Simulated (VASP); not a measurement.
# Rb2IrF6 in VASP: single point with r2SCAN

Aim: the single point of Rb2IrF6 with r2SCAN.

Program: VASP 6.6.1. These are calculated values, not measurements. Logs are shortened: lines on timing, memory, paths and dates and some standing lists are left out, and cuts for length are marked.

### 1 The cell of the first run

The typed cell holds 9 atoms: a = 6.048 Å, b = 6.048 Å, c = 4.855 Å, α = 90.00°, β = 90.00°, γ = 120.00°.

### 2 Single point, r2SCAN

POSCAR

```
Rb2IrF6
1.0
    6.0480721800      0.0000000000      0.0000000000
   -3.0240360900      5.2377836400      0.0000000000
    0.0000000000      0.0000000000      4.8551279700
Ir Rb F
1 2 6
Direct
    0.0000000000      0.0000000000      0.5000000000
    0.6667000000      0.3333000000      0.2033800000
    0.3333000000      0.6667000000      0.7966200000
    0.1565200000      0.3130000000      0.2798000000
    0.6870000000      0.8435200000      0.2798000000
    0.1564800000      0.8434800000      0.2798000000
    0.3130000000      0.1565200000      0.7202000000
    0.8435200000      0.6870000000      0.7202000000
    0.8434800000      0.1564800000      0.7202000000
```

INCAR.step1

```
ALGO = Normal ; EDIFF = 1E-5
ENCUT = 660 ; GGA = PE
GGA_COMPAT = F ; ISMEAR = -1
KPAR = 4 ; LASPH = T
LCHARG = F ; LREAL = F
LWAVE = T ; NBANDS = 44
NELM = 120 ; PREC = Accurate
SIGMA = 0.1
```

INCAR.step2

```
ALGO = Normal ; EDIFF = 1E-6
ENCUT = 660 ; GGA_COMPAT = F
ISIF = 2 ; ISMEAR = -1
ISTART = 1 ; KPAR = 4
LASPH = T ; LCHARG = F
LMIXTAU = T ; LREAL = F
LWAVE = F ; METAGGA = R2SCAN
NBANDS = 44 ; NELM = 120
PREC = Accurate ; SIGMA = 0.1
```

KPOINTS

```
k-points
0
Gamma
  7 7 7
```

Potentials or basis: VASP PAW PBE potentials, release 64 (Ir, Rb_sv, F).

Run with:

```sh
$ cat potpaw_PBE.64/Ir/POTCAR potpaw_PBE.64/Rb_sv/POTCAR potpaw_PBE.64/F/POTCAR > POTCAR
$ cp INCAR.step1 INCAR
$ mpirun -np 4 vasp_std > vasp.out
$ cp INCAR.step2 INCAR
$ mpirun -np 4 vasp_std > vasp.out
```

OUTCAR:

```text
EDIFF = 1E-6
   ENCUT = 660
   ISIF = 2
   ISMEAR = -1
   ISTART = 1
   LASPH = T
   LREAL = F
   METAGGA = R2SCAN
   NELM = 120
   PREC = Accurate

 ion  position               nearest neighbor table
   1  0.000  0.000  0.500-   4 1.96   8 1.96   7 1.96   6 1.96   5 1.96   9 1.96   2 3.78   3 3.78
                             3 3.78   2 3.78   2 3.78   3 3.78
   2  0.667  0.333  0.203-   9 2.99   8 2.99   7 2.99   5 3.05   4 3.05   6 3.05   6 3.05   4 3.05
                             5 3.05   9 3.12   8 3.12   7 3.12   1 3.78   1 3.78   1 3.78   3 4.01
   3  0.333  0.667  0.797-   6 2.99   4 2.99   5 2.99   8 3.05   7 3.05   9 3.05   9 3.05   7 3.05
                             8 3.05   6 3.12   4 3.12   5 3.12   1 3.78   1 3.78   1 3.78   2 4.01
   4  0.157  0.313  0.280-   1 1.96   3 2.99   2 3.05   2 3.05   3 3.12
   5  0.687  0.844  0.280-   1 1.96   3 2.99   2 3.05   2 3.05   3 3.12
   6  0.156  0.843  0.280-   1 1.96   3 2.99   2 3.05   2 3.05   3 3.12
   7  0.313  0.157  0.720-   1 1.96   2 2.99   3 3.05   3 3.05   2 3.12
   8  0.844  0.687  0.720-   1 1.96   2 2.99   3 3.05   3 3.05   2 3.12
   9  0.843  0.156  0.720-   1 1.96   2 2.99   3 3.05   3 3.05   2 3.12

  LATTYP: Found a hexagonal cell.
 ALAT       =     6.0480721800
 C/A-ratio  =     0.8027562875

  Lattice vectors:

 A1 = (   6.0480721800,   0.0000000000,   0.0000000000)
 A2 = (  -3.0240360900,   5.2377836400,   0.0000000000)
 A3 = (   0.0000000000,   0.0000000000,   4.8551279700)

Analysis of symmetry for initial positions (statically):
=====================================================================
 Subroutine PRICEL returns:
 Original cell was already a primitive cell.

 Routine SETGRP: Setting up the symmetry group for a
 hexagonal supercell.

 Subroutine GETGRP returns: Found  2 space group operations
 (whereof  2 operations were pure point group operations)
 out of a pool of 24 trial point group operations.

The static configuration has the point symmetry C_2 .

Analysis of symmetry for dynamics (positions and initial velocities):
=====================================================================
 Subroutine PRICEL returns:
 Original cell was already a primitive cell.

 Routine SETGRP: Setting up the symmetry group for a
 hexagonal supercell.

 Subroutine GETGRP returns: Found  2 space group operations
 (whereof  2 operations were pure point group operations)
 out of a pool of 24 trial point group operations.

The dynamic configuration has the point symmetry C_2 .

 Subroutine INISYM returns: Found  2 space group operations
 (whereof  2 operations are pure point group operations),
 and found     1 'primitive' translations

----------------------------------------------------------------------------------------

                                     Primitive cell

  volume of cell :     153.8031

  direct lattice vectors                    reciprocal lattice vectors
     6.048072180  0.000000000  0.000000000     0.165341942  0.095460224  0.000000000
    -3.024036090  5.237783640  0.000000000     0.000000000  0.190920448  0.000000000
     0.000000000  0.000000000  4.855127970     0.000000000  0.000000000  0.205967795

  length of vectors
     6.048072180  6.048071737  4.855127970     0.190920434  0.190920448  0.205967795

  position of ions in fractional coordinates (direct lattice)
     0.000000000  0.000000000  0.500000000
     0.666700000  0.333300000  0.203380000
     0.333300000  0.666700000  0.796620000
     0.156520000  0.313000000  0.279800000
     0.687000000  0.843520000  0.279800000
     0.156480000  0.843480000  0.279800000
     0.313000000  0.156520000  0.720200000
     0.843520000  0.687000000  0.720200000
     0.843480000  0.156480000  0.720200000

  ion indices of the primitive-cell ions
   primitive index   ion index
                 1           1
                 2           2
                 3           3
                 4           4
                 5           5
                 6           6
                 7           7
                 8           8
                 9           9

----------------------------------------------------------------------------------------

 KPOINTS: k-points

Automatic generation of k-mesh.
 Grid dimensions read from file:
 generate k-points for:    7    7    7

 Generating k-lattice:

  Cartesian coordinates                     Fractional coordinates (reciprocal lattice)
     0.023620277  0.013637175  0.000000000     0.142857143  0.000000000  0.000000000
     0.000000000  0.027274350  0.000000000     0.000000000  0.142857143  0.000000000
     0.000000000  0.000000000  0.029423971     0.000000000  0.000000000  0.142857143

  Length of vectors
     0.027274348  0.027274350  0.029423971

  Shift w.r.t. Gamma in fractional coordinates (k-lattice)
     0.000000000  0.000000000  0.000000000

 Subroutine IBZKPT returns following result:
 ===========================================

 Found    100 irreducible k-points:

 Following reciprocal coordinates:
            Coordinates               Weight
  0.000000  0.000000  0.000000      1.000000
  0.142857  0.000000  0.000000      4.000000
 -0.142857  0.142857  0.000000      2.000000
  0.285714  0.000000  0.000000      4.000000
 -0.285714  0.285714  0.000000      2.000000
  0.428571  0.000000  0.000000      4.000000
[... 16 lines left out ...]
  0.000000  0.285714  0.142857      4.000000
 -0.285714  0.285714  0.142857      2.000000
 [... further k-points ...]
   k-points           NKPTS =    100   k-points in BZ     NKDIM =    100   number of bands    NBANDS=     44
   number of dos      NEDOS =    301   number of ions     NIONS =      9
   total plane-waves  NPLWV = 122472
   dimension x,y,z NGX =    54 NGY =   54 NGZ =   42
   dimension x,y,z NGXF=   108 NGYF=  108 NGZF=   84
   ions per type =               1   2   6
   NGX,Y,Z   is equivalent  to a cutoff of  14.84, 14.84, 14.38 a.u.
   NGXF,Y,Z  is equivalent  to a cutoff of  29.69, 29.69, 28.76 a.u.
 SYSTEM =  unknown system
   PREC   = accura    normal or accurate (medium, high low for compatibility)
   ISTART =      1    job   : 0-new  1-cont  2-samecut
   ICHARG =      0    charge: 1-file 2-atom 10-const
   ISPIN  =      1    spin polarized calculation?
   LNONCOLLINEAR =      F non collinear calculations
   LSORBIT =      F    spin-orbit coupling
   LASPH  =      T    aspherical Exc in radial PAW
   ENCUT  =  660.0 eV  48.51 Ry    6.96 a.u.  12.67 12.67 10.17*2*pi/ulx,y,z
   NELM   =    120;   NELMIN=  2; NELMDL=  0     # of ELM steps
   EDIFF  = 0.1E-05   stopping-criterion for ELM
   LREAL  =      F    real-space projection
   EDIFFG = 0.1E-04   stopping-criterion for IOM
   NSW    =      0    number of steps for IOM
   IBRION =     -1    ionic relax: 0-MD 1-quasi-New 2-CG
   NFREE  =      0    steps in history (QN), initial steepest desc. (CG)
   ISIF   =      2    stress and relaxation
   ISYM   =      2    0-nonsym 1-usesym 2-fastsym
   POTIM  = 0.5000    time-step for ionic-motion
   TEBEG  =    0.0;   TEEND  =   0.0 temperature during run
   PSTRESS=    0.0 pullay stress
   NELECT =      69.0000    total number of electrons
   NUPDOWN=      -1.0000    fix difference up-down
   EMIN   =  10.00;   EMAX   =-10.00  energy-range for DOS
   EFERMI =   0.00;   METHOD = LEGACY
   ISMEAR =    -1;   SIGMA  =   0.10  broadening in eV -4-tet -1-fermi 0-gaus
   EFERMI_NEDOS =   21; number of points for ismear=-14 and -15
   IALGO  =     38    algorithm
   IMIX   =      4    mixing-type and parameters
     AMIX     =   0.40;   BMIX     =  1.00
     AMIX_MAG =   1.60;   BMIX_MAG =  1.00
  volume/ion in A,a.u.               =      17.09       115.32
  Fermi-wavevector in a.u.,A,eV,Ry     =   1.253245  2.368290 21.369638  1.570624
  Thomas-Fermi vector in A             =   2.387107
   LORBIT       =      0    0 simple, 1 ext, 2 COOP (PROOUT), +10 PAW based schemes
   METAGGA = R2SCAN    functional components
   LHFCALC =     F    Hartree Fock is set to
   AEXX    =    0.0000 exact exchange contribution
   IVDW    =     0    specifies the selected vdW correction
   LEPSILON=     F    determine dielectric tensor
   LRPA    =     F    only Hartree local field effects (RPA)
 non-spin polarized calculation
  energy-cutoff  :      660.00
  volume of cell :      153.80
 maximum number of plane-waves:      5948
 NGX is ok and might be reduce to    54
   NGX = 25   NGY = 25   NGZ = 21

 number of electron      68.9999961 magnetization

 Free energy of the ion-electron system (eV)
  ---------------------------------------------------
  ext. energy  EPLUGINS =         0.00000000
  ---------------------------------------------------
  free energy    TOTEN  =      -120.32872950 eV

  energy without entropy =     -120.06933427  energy(sigma->0) =     -120.19903188

 E-fermi :  -0.3197     XC(G=0):  -9.4529

 val. band max:       -0.3925291111   @ k =  -0.4286  -0.1429   0.4286
 cond. band min:       3.0091390088   @ k =  -0.4286   0.4286   0.1429
 fundamental gap:      3.4016681198
 Fermi energy:        -0.3197306888

 k-point     1 :       0.0000    0.0000    0.0000
  band No.  band energies     occupation
      1     -26.1274      2.00000
      2     -26.0128      2.00000
      3     -24.6062      2.00000
      4     -24.2949      2.00000
      5     -24.2948      2.00000
      6     -24.1491      2.00000
[... 36 lines left out ...]
     43       8.8484      0.00000
     44       9.1467      0.00000

 k-point     2 :       0.1429    0.0000    0.0000
  band No.  band energies     occupation
      1     -26.1192      2.00000
      2     -26.0157      2.00000
      3     -24.6137      2.00000
      4     -24.3011      2.00000
      5     -24.2943      2.00000
      6     -24.1506      2.00000
[... 1026 lines left out ...]
 k-point    24 :      -0.2857    0.2857    0.1429
  band No.  band energies     occupation
      1     -26.0920      2.00000
      2     -26.0245      2.00000
      3     -24.6251      2.00000
      4     -24.3189      2.00000
      5     -24.3004      2.00000
      6     -24.1545      2.00000
[... 36 lines left out ...]
     43       9.1862      0.00000
     44       9.2159      0.00000

 [... further k-points ...]

------------------------ aborting loop because EDIFF is reached ----------------------------------------

  FORCE on cell =-STRESS in cart. coord.  units (eV):
  Direction    XX          YY          ZZ          XY          YZ          ZX
  --------------------------------------------------------------------------------------
  -------------------------------------------------------------------------------------
  Total       -1.0415254     -1.0418421     -1.0183362     -0.0002745      0.0000663     -0.0001148
  in kB      -10.8496376    -10.8529373    -10.6080747     -0.0028595      0.0006908     -0.0011960
  external PRESSURE =     -10.7702165 kB  Pullay stress =       0.0000000 kB

 VOLUME and BASIS-vectors are now :
 -----------------------------------------------------------------------------
  energy-cutoff  :      660.00
  volume of cell :      153.80
      direct lattice vectors                 reciprocal lattice vectors
     6.048072180  0.000000000  0.000000000     0.165341942  0.095460224  0.000000000
    -3.024036090  5.237783640  0.000000000     0.000000000  0.190920448  0.000000000
     0.000000000  0.000000000  4.855127970     0.000000000  0.000000000  0.205967795

 POSITION                                       TOTAL-FORCE (eV/Angst)
 -----------------------------------------------------------------------------------
      0.00000      0.00000      2.42756         0.000000      0.000000      0.000000
      3.02434      1.74575      0.98744        -0.000621      0.000359      0.042512
     -0.00030      3.49203      3.86769         0.000621     -0.000358     -0.042512
      0.00012      1.63943      1.35846        -0.000440      0.112965     -0.069272
      1.60419      4.41818      1.35846        -0.097593     -0.056894     -0.069272
     -1.60431      4.41797      1.35846         0.098217     -0.056177     -0.069352
      1.41972      0.81982      3.49666         0.098051      0.056101      0.069272
      3.02416      3.59836      3.49666        -0.000475     -0.112965      0.069272
      4.62823      0.81961      3.49666        -0.097760      0.056970      0.069352
 -----------------------------------------------------------------------------------
    total drift:                                0.000000      0.000001      0.000000

  FREE ENERGIE OF THE ION-ELECTRON SYSTEM (eV)
  ---------------------------------------------------
  free  energy   TOTEN  =      -120.3287294986 eV

  energy  without entropy=     -120.0693342703  energy(sigma->0) =     -120.19903188
```

It took 11 min on 4 MPI ranks of Intel Xeon Platinum 8488C (Sapphire Rapids), shared host; peak memory 0.93 GiB.

What came out:

```yaml
Free_energy: -120.3287 eV
Pressure: -1.1 GPa
Largest_force: 0.133 eV/Å
```

Forces on the atoms (eV/Å):
```
Ir   0.000  0.000  0.000
Rb  -0.001  0.000  0.043
Rb   0.001  0.000 -0.043
F    0.000  0.113 -0.069
F   -0.098 -0.057 -0.069
F    0.098 -0.056 -0.069
F    0.098  0.056  0.069
F    0.000 -0.113  0.069
F   -0.098  0.057  0.069
```

Caveat: the PAW data sets were made with another functional, which shifts forces and pressure a little; spin-orbit coupling is left out, which moves the levels of the heavy elements; an odd number of electrons without spin polarisation forces a metal; a magnetic or distorted state may lie lower.
